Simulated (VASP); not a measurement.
# CuTe: band structure with PBE+D3(BJ)

The system is CuTe, a slab with vacuum.

```
Te Cu
1.0
     3.21524    0.00000    0.00000
     0.00000    3.92135    0.00000
     0.00000    0.00000   21.87727
Te Cu
2 2
Direct
  0.00000 0.00000 0.41078
  0.50000 0.50000 0.58922
  0.00000 0.50000 0.48824
  0.50000 0.00000 0.51176
```

| Property | Result |
| --- | --- |
| Program | VASP 6.6.1 |
| Task | band structure |
| Functional | PBE |
| Dispersion | D3(BJ) |
| Potentials or basis | VASP PAW PBE potentials, release 64 (Te, Cu) |
| Cutoff | 520 eV |
| k mesh | 10 × 8 × 1 |
| Occupations | gaussian, width 0.03 eV |
| Spin | spin-orbit coupling, no magnetisation |
| Dipole correction | yes |
| Further INCAR settings | ALGO = Fast; EDIFF = 1e-06; NBANDS = 50 |

The largest force is 0.011 eV/Å and the valence electrons inside the program's atomic spheres are Te 3.34; Cu 9.99. The dispersion energy per atom is -0.358 eV. The work function of the upper face is 4.39 eV and the work function of the lower face is 4.39 eV.

Forces in eV/Å, atoms in the order of the input:
```
Te   0.000  0.000 -0.011
Te   0.000  0.000  0.011
Cu   0.000  0.000  0.004
Cu   0.000  0.000 -0.004
```

Wall time 14 min on 2 MPI ranks on AMD EPYC 9R45 96-Core Processor (Zen 5), with other jobs on the host, peak memory 1.3 GiB a rank.
